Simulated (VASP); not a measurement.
# ZnPt (P4/mmm) in VASP: notebook

The runs below take ZnPt through relaxation of cell and atoms, with r2SCAN.

Program: VASP 6.6.1. These are calculated values, not measurements. Logs are shortened: lines on timing, memory, paths and dates and some standing lists are left out, and cuts for length are marked.

## 1. The structure

Symmetry: P4/mmm, No. 123, tetragonal system. The conventional cell has a = 2.864 Å, b = 2.864 Å, c = 3.510 Å, α = 90.00°, β = 90.00°, γ = 90.00°. Zn (site symmetry 4/mmm) has 8 Pt at 2.68 Å and 4 Zn at 2.86 Å as nearest neighbours. Pt (site symmetry 4/mmm) is surrounded by 8 Zn at 2.68 Å and 4 Pt at 2.86 Å.

## 2. Relaxation of cell and atoms, r2SCAN

INCAR

```
SYSTEM = ZnPt
PREC = Accurate
ENCUT = 600
EDIFF = 1E-6
ISMEAR = 1
SIGMA = 0.1
LREAL = .FALSE.
LASPH = .TRUE.
NELM = 80
ALGO = Normal
ISIF = 3
LWAVE = .FALSE.
LCHARG = .FALSE.
METAGGA = R2SCAN
LMIXTAU = .TRUE.
IBRION = 2
NSW = 90
EDIFFG = -0.01
```

KPOINTS

```
Automatic mesh
0
G
  14 14 10
  0 0 0
```

POSCAR

```
ZnPt
1.0
    2.8640000000      0.0000000000      0.0000000000
    0.0000000000      2.8640000000      0.0000000000
    0.0000000000      0.0000000000      3.5100000000
Zn Pt
1 1
Direct
    0.5000000000      0.5000000000      0.5000000000
    0.0000000000      0.0000000000      0.0000000000
```

Potentials or basis: VASP PAW PBE potentials, release 64 (Zn, Pt).

Command:

```console
$ cat potpaw_PBE.64/Zn/POTCAR potpaw_PBE.64/Pt/POTCAR > POTCAR
$ mpirun -np 1 vasp_std > vasp.out
```

OUTCAR:

```text
SYSTEM = ZnPt
   PREC = Accurate
   ENCUT = 600
   EDIFF = 1E-6
   ISMEAR = 1
   LREAL = .FALSE.
   LASPH = .TRUE.
   NELM = 80
   ISIF = 3
   METAGGA = R2SCAN
   IBRION = 2
   NSW = 90
   EDIFFG = -0.01

 ion  position               nearest neighbor table
   1  0.500  0.500  0.500-   2 2.68   2 2.68   2 2.68   2 2.68   2 2.68   2 2.68   2 2.68   2 2.68

   2  0.000  0.000  0.000-   1 2.68   1 2.68   1 2.68   1 2.68   1 2.68   1 2.68   1 2.68   1 2.68

  LATTYP: Found a simple tetragonal cell.
 ALAT       =     2.8640000000
 C/A-ratio  =     1.2255586592

  Lattice vectors:

 A1 = (   2.8640000000,   0.0000000000,   0.0000000000)
 A2 = (   0.0000000000,   2.8640000000,   0.0000000000)
 A3 = (   0.0000000000,   0.0000000000,   3.5100000000)

Analysis of symmetry for initial positions (statically):
=====================================================================
 Subroutine PRICEL returns:
 Original cell was already a primitive cell.

 Routine SETGRP: Setting up the symmetry group for a
 simple tetragonal supercell.

 Subroutine GETGRP returns: Found 16 space group operations
 (whereof 16 operations were pure point group operations)
 out of a pool of 16 trial point group operations.

The static configuration has the point symmetry D_4h.

Analysis of symmetry for dynamics (positions and initial velocities):
=====================================================================
 Subroutine PRICEL returns:
 Original cell was already a primitive cell.

 Routine SETGRP: Setting up the symmetry group for a
 simple tetragonal supercell.

 Subroutine GETGRP returns: Found 16 space group operations
 (whereof 16 operations were pure point group operations)
 out of a pool of 16 trial point group operations.

The dynamic configuration has the point symmetry D_4h.

 Subroutine INISYM returns: Found 16 space group operations
 (whereof 16 operations are pure point group operations),
 and found     1 'primitive' translations

----------------------------------------------------------------------------------------

                                     Primitive cell

  volume of cell :      28.7908

  direct lattice vectors                    reciprocal lattice vectors
     2.864000000  0.000000000  0.000000000     0.349162011  0.000000000  0.000000000
     0.000000000  2.864000000  0.000000000     0.000000000  0.349162011  0.000000000
     0.000000000  0.000000000  3.510000000     0.000000000  0.000000000  0.284900285

  length of vectors
     2.864000000  2.864000000  3.510000000     0.349162011  0.349162011  0.284900285

  position of ions in fractional coordinates (direct lattice)
     0.500000000  0.500000000  0.500000000
     0.000000000  0.000000000  0.000000000

  ion indices of the primitive-cell ions
   primitive index   ion index
                 1           1
                 2           2

----------------------------------------------------------------------------------------

 KPOINTS: Automatic mesh

Automatic generation of k-mesh.
 Grid dimensions read from file:
 generate k-points for:   14   14   10

 Generating k-lattice:

  Cartesian coordinates                     Fractional coordinates (reciprocal lattice)
     0.024940144  0.000000000  0.000000000     0.071428571  0.000000000  0.000000000
     0.000000000  0.024940144  0.000000000     0.000000000  0.071428571  0.000000000
     0.000000000  0.000000000  0.028490028     0.000000000  0.000000000  0.100000000

  Length of vectors
     0.024940144  0.024940144  0.028490028

  Shift w.r.t. Gamma in fractional coordinates (k-lattice)
     0.000000000  0.000000000  0.000000000

 Subroutine IBZKPT returns following result:
 ===========================================

 Found    216 irreducible k-points:

 Following reciprocal coordinates:
            Coordinates               Weight
  0.000000  0.000000  0.000000      1.000000
  0.071429  0.000000  0.000000      4.000000
  0.142857  0.000000  0.000000      4.000000
  0.214286  0.000000  0.000000      4.000000
  0.285714  0.000000  0.000000      4.000000
  0.357143  0.000000  0.000000      4.000000
[... 16 lines left out ...]
  0.285714  0.214286  0.000000      8.000000
  0.357143  0.214286  0.000000      8.000000
 [... further k-points ...]
   k-points           NKPTS =    216   k-points in BZ     NKDIM =    216   number of bands    NBANDS=     15
   number of dos      NEDOS =    301   number of ions     NIONS =      2
   total plane-waves  NPLWV =  16128
   dimension x,y,z NGX =    24 NGY =   24 NGZ =   28
   dimension x,y,z NGXF=    48 NGYF=   48 NGZF=   56
   ions per type =               1   1
   NGX,Y,Z   is equivalent  to a cutoff of  13.93, 13.93, 13.26 a.u.
   NGXF,Y,Z  is equivalent  to a cutoff of  27.86, 27.86, 26.52 a.u.
 SYSTEM =  ZnPt
   PREC   = accura    normal or accurate (medium, high low for compatibility)
   ISTART =      0    job   : 0-new  1-cont  2-samecut
   ICHARG =      2    charge: 1-file 2-atom 10-const
   ISPIN  =      1    spin polarized calculation?
   LNONCOLLINEAR =      F non collinear calculations
   LSORBIT =      F    spin-orbit coupling
   LASPH  =      T    aspherical Exc in radial PAW
   ENCUT  =  600.0 eV  44.10 Ry    6.64 a.u.   5.72  5.72  7.01*2*pi/ulx,y,z
   NELM   =     80;   NELMIN=  2; NELMDL= -5     # of ELM steps
   EDIFF  = 0.1E-05   stopping-criterion for ELM
   LREAL  =      F    real-space projection
   EDIFFG = -.1E-01   stopping-criterion for IOM
   NSW    =     90    number of steps for IOM
   IBRION =      2    ionic relax: 0-MD 1-quasi-New 2-CG
   NFREE  =      1    steps in history (QN), initial steepest desc. (CG)
   ISIF   =      3    stress and relaxation
   ISYM   =      2    0-nonsym 1-usesym 2-fastsym
   POTIM  = 0.5000    time-step for ionic-motion
   TEBEG  =    0.0;   TEEND  =   0.0 temperature during run
   PSTRESS=    0.0 pullay stress
   NELECT =      22.0000    total number of electrons
   NUPDOWN=      -1.0000    fix difference up-down
   EMIN   =  10.00;   EMAX   =-10.00  energy-range for DOS
   EFERMI =   0.00;   METHOD = LEGACY
   ISMEAR =     1;   SIGMA  =   0.10  broadening in eV -4-tet -1-fermi 0-gaus
   EFERMI_NEDOS =   21; number of points for ismear=-14 and -15
   IALGO  =     38    algorithm
   IMIX   =      4    mixing-type and parameters
     AMIX     =   0.40;   BMIX     =  1.00
     AMIX_MAG =   1.60;   BMIX_MAG =  1.00
  volume/ion in A,a.u.               =      14.40        97.14
  Fermi-wavevector in a.u.,A,eV,Ry     =   1.496688  2.828331 30.478080  2.240076
  Thomas-Fermi vector in A             =   2.608673
   LORBIT       =      0    0 simple, 1 ext, 2 COOP (PROOUT), +10 PAW based schemes
   METAGGA = R2SCAN    functional components
   LHFCALC =     F    Hartree Fock is set to
   AEXX    =    0.0000 exact exchange contribution
   IVDW    =     0    specifies the selected vdW correction
   LEPSILON=     F    determine dielectric tensor
   LRPA    =     F    only Hartree local field effects (RPA)
 conjugate gradient relaxation of ions
 non-spin polarized calculation
 Methfessel and Paxton  Order N= 1 SIGMA  =   0.10
  energy-cutoff  :      600.00
  volume of cell :       28.79
 maximum number of plane-waves:       992
 NGX is ok and might be reduce to    24
   NGX = 11   NGY = 11   NGZ = 15

--------------------------------------- Ionic step        1  -------------------------------------------

 number of electron      22.0000007 magnetization

 Free energy of the ion-electron system (eV)
  ---------------------------------------------------
  ext. energy  EPLUGINS =         0.00000000
  ---------------------------------------------------
  free energy    TOTEN  =       -61.65071659 eV

  energy without entropy =      -61.65052554  energy(sigma->0) =      -61.65065291

------------------------ aborting loop because EDIFF is reached ----------------------------------------

  FORCE on cell =-STRESS in cart. coord.  units (eV):
  Direction    XX          YY          ZZ          XY          YZ          ZX
  --------------------------------------------------------------------------------------
  -------------------------------------------------------------------------------------
  Total       -0.4208504     -0.4208504     -0.4326837      0.0000000      0.0000000      0.0000000
  in kB      -23.4199083    -23.4199083    -24.0784170      0.0000000      0.0000000      0.0000000
  external PRESSURE =     -23.6394112 kB  Pullay stress =       0.0000000 kB
[... 201 lines left out ...]
  energy  without entropy=      -61.6534717590  energy(sigma->0) =      -61.65358374

--------------------------------------- Ionic step        7  -------------------------------------------

 number of electron      22.0000014 magnetization

 Free energy of the ion-electron system (eV)
  ---------------------------------------------------
  ext. energy  EPLUGINS =         0.00000000
  ---------------------------------------------------
  free energy    TOTEN  =       -61.65366764 eV

  energy without entropy =      -61.65352314  energy(sigma->0) =      -61.65361947

 E-fermi :   7.4112     XC(G=0): -14.0306

 val. band max:        7.4051353889   @ k =   0.2857   0.2143   0.5000
 cond. band min:       7.4266787335   @ k =   0.4286   0.2857   0.3000
 fundamental gap:      0.0215433446
 Fermi energy:         7.4112029199

 k-point     1 :       0.0000    0.0000    0.0000
  band No.  band energies     occupation
      1      -3.4610      2.00000
      2      -0.7105      2.00000
      3      -0.6692      2.00000
      4       0.1188      2.00000
      5       0.1188      2.00000
      6       0.3514      2.00000
      7       2.5497      2.00000
      8       3.1520      2.00000
      9       5.7421      2.00000
     10       5.7421      2.00000
     11       6.3092      2.00000
     12      10.0095      0.00000
     13      16.3125      0.00000
     14      16.3125      0.00000
     15      16.9371      0.00000
[... 397 lines left out ...]
 k-point    24 :       0.3571    0.2143    0.0000
  band No.  band energies     occupation
      1      -0.6638      2.00000
      2      -0.2480      2.00000
      3      -0.2295      2.00000
      4      -0.0013      2.00000
      5       0.0215      2.00000
      6       0.8256      2.00000
      7       3.3560      2.00000
      8       3.7487      2.00000
      9       3.7530      2.00000
     10       5.0725      2.00000
     11       5.1404      2.00000
     12       9.8479      0.00000
     13      14.9033      0.00000
     14      16.3922      0.00000
     15      17.9137      0.00000

 [... further k-points ...]

------------------------ aborting loop because EDIFF is reached ----------------------------------------

  FORCE on cell =-STRESS in cart. coord.  units (eV):
  Direction    XX          YY          ZZ          XY          YZ          ZX
  --------------------------------------------------------------------------------------
  -------------------------------------------------------------------------------------
  Total        0.0083406      0.0083406     -0.0185631      0.0000000      0.0000000      0.0000000
  in kB        0.4698882      0.4698882     -1.0457994      0.0000000      0.0000000      0.0000000
  external PRESSURE =      -0.0353410 kB  Pullay stress =       0.0000000 kB
[... 17 lines left out ...]
  FREE ENERGIE OF THE ION-ELECTRON SYSTEM (eV)
  ---------------------------------------------------
  free  energy   TOTEN  =       -61.6536676422 eV

  energy  without entropy=      -61.6535231378  energy(sigma->0) =      -61.65361947

 reached required accuracy - stopping structural energy minimisation
```

Wall time 7.2 min (1 thread of Intel Xeon 6975P-C (Granite Rapids), shared host); peak memory 0.27 GiB.

What came out:

```
Free energy                            : -61.6537 eV
Relaxed volume                         : 14.22 Å³/atom
Relaxed cell                           : a = 2.853 Å, b = 2.853 Å, c = 3.493 Å, α = 90.00°, β = 90.00°, γ = 90.00°
Space group after relaxing (to 0.05 Å) : P4/mmm (No. 123)
Energy gained by relaxing              : 1.5 meV/atom
Ionic steps                            : 7
Pressure after relaxing                : 0.0 GPa
Band gap on the k mesh                 : none (metal or under the smearing width)
```

Step by step:
```csv
step,energy change (eV),largest force (eV/Å),pressure (GPa),volume (Å³)
1,0.0000,0.0000,-2.36,28.79
2,0.0028,0.0000,3.85,27.91
3,-0.0029,0.0000,0.12,28.41
4,-0.0029,0.0000,0.07,28.43
5,-0.0029,0.0000,-0.10,28.46
6,-0.0029,0.0000,-0.02,28.44
7,-0.0030,0.0000,0.00,28.44
```

Final structure:
```xyz
2
Lattice="2.8533 0.0000 0.0000 0.0000 2.8533 0.0000 0.0000 0.0000 3.4931" Properties=species:S:1:pos:R:3 pbc="T T T"
Zn    1.4267    1.4267    1.7465
Pt    0.0000    0.0000    0.0000
```

Levels at points of the mesh, in eV from the Fermi level:
| k point | band 9 | band 10 | band 11 | band 12 | band 13 | band 14 |
| --- | --- | --- | --- | --- | --- | --- |
| (0.00, 0.00, 0.00) | -1.67 | -1.67 | -1.10 | 2.60 | 8.90 | 8.90 |
| (0.50, 0.00, 0.00) | -4.26 | -2.88 | -1.76 | 1.24 | 9.63 | 10.10 |
| (0.50, 0.50, 0.00) | -2.80 | -0.42 | -0.42 | 0.19 | 5.36 | 6.09 |
| (0.00, 0.00, 0.50) | -2.60 | -2.60 | -2.07 | -1.17 | 12.78 | 14.60 |
| (0.50, 0.00, 0.50) | -1.94 | -1.75 | -1.34 | -1.34 | 3.25 | 4.59 |
| (0.50, 0.50, 0.50) | -1.42 | 0.21 | 3.21 | 5.28 | 5.28 | 5.71 |

Caveat: the PAW data sets were made with another functional, which shifts forces and pressure a little. The run has no spin-orbit coupling, so splittings on Pt are missing.

## 3. Relaxation of cell and atoms, r2SCAN

This run uses another cell than the first one, of 14.22 Å³/atom, 0.988 times its volume.

Edit INCAR of step 2 so:

```diff
@@ -3,3 +3,3 @@
 ENCUT = 600
-EDIFF = 1E-6
+EDIFF = 1E-7
 ISMEAR = 1
@@ -17,2 +17,2 @@
 NSW = 90
-EDIFFG = -0.01
+EDIFFG = -0.005
```

KPOINTS is that of step 2.

POSCAR

```
ZnPt                                    
1.0
    2.8533346036      0.0000000000      0.0000000000
    0.0000000000      2.8533346036      0.0000000000
    0.0000000000      0.0000000000      3.4930645616
  Zn              Pt            
     1     1
Direct
     0.5000000000000000    0.5000000000000000    0.5000000000000000
     0.0000000000000000    0.0000000000000000    0.0000000000000000
```

Potentials or basis: VASP PAW PBE potentials, release 64 (Zn, Pt).

Command:

```console
$ cat potpaw_PBE.64/Zn/POTCAR potpaw_PBE.64/Pt/POTCAR > POTCAR
$ mpirun -np 1 vasp_std > vasp.out
```

Wall time 3.1 min (1 thread of Intel Xeon 6975P-C (Granite Rapids), shared host); peak memory 0.26 GiB.

It converged, with:

```yaml
Free_energy: -61.6535 eV
Relaxed_volume: 14.22 Å³/atom
Relaxed_cell: a = 2.854 Å, b = 2.854 Å, c = 3.491 Å, α = 90.00°, β = 90.00°, γ = 90.00°
Space_group_after_relaxing_to_0.05_Å: P4/mmm (No. 123)
Energy_gained_by_relaxing: 0.0 meV/atom
Ionic_steps: 2
Pressure_after_relaxing: 0.0 GPa
Band_gap_on_the_k_mesh: none (metal or under the smearing width)
```

Stress tensor (GPa, compression positive):
```
 0.03  0.00  0.00
 0.00  0.03  0.00
 0.00  0.00 -0.04
```

Final structure:
```yaml
crystal:
  lattice:
    - [2.85381, 0.00000, 0.00000]
    - [0.00000, 2.85381, 0.00000]
    - [0.00000, 0.00000, 3.49138]
  atoms:
    - { symbol: Zn, position: [0.50000, 0.50000, 0.50000] }
    - { symbol: Pt, position: [0.00000, 0.00000, 0.00000] }
```

Levels at points of the mesh, in eV from the Fermi level:
| k point | band 7 | band 8 | band 9 | band 10 | band 11 | band 12 | band 13 | band 14 | band 15 |
| --- | --- | --- | --- | --- | --- | --- | --- | --- | --- |
| (0.00, 0.00, 0.00) | -4.86 | -4.26 | -1.67 | -1.67 | -1.10 | 2.61 | 8.89 | 8.89 | 9.54 |
| (0.50, 0.00, 0.00) | -4.55 | -4.53 | -4.27 | -2.88 | -1.76 | 1.24 | 9.64 | 10.11 | 12.16 |
| (0.50, 0.50, 0.00) | -2.83 | -2.80 | -2.80 | -0.43 | -0.43 | 0.19 | 5.36 | 6.09 | 9.76 |
| (0.00, 0.00, 0.50) | -6.15 | -5.21 | -2.60 | -2.60 | -2.07 | -1.17 | 12.78 | 14.60 | 14.60 |
| (0.50, 0.00, 0.50) | -4.46 | -2.32 | -1.94 | -1.75 | -1.34 | -1.34 | 3.25 | 4.59 | 14.44 |
| (0.50, 0.50, 0.50) | -5.43 | -5.43 | -1.42 | 0.21 | 3.21 | 5.28 | 5.28 | 5.71 | 7.45 |

Caveat: the PAW data sets were made with another functional, which shifts forces and pressure a little. The run has no spin-orbit coupling, so splittings on Pt are missing.
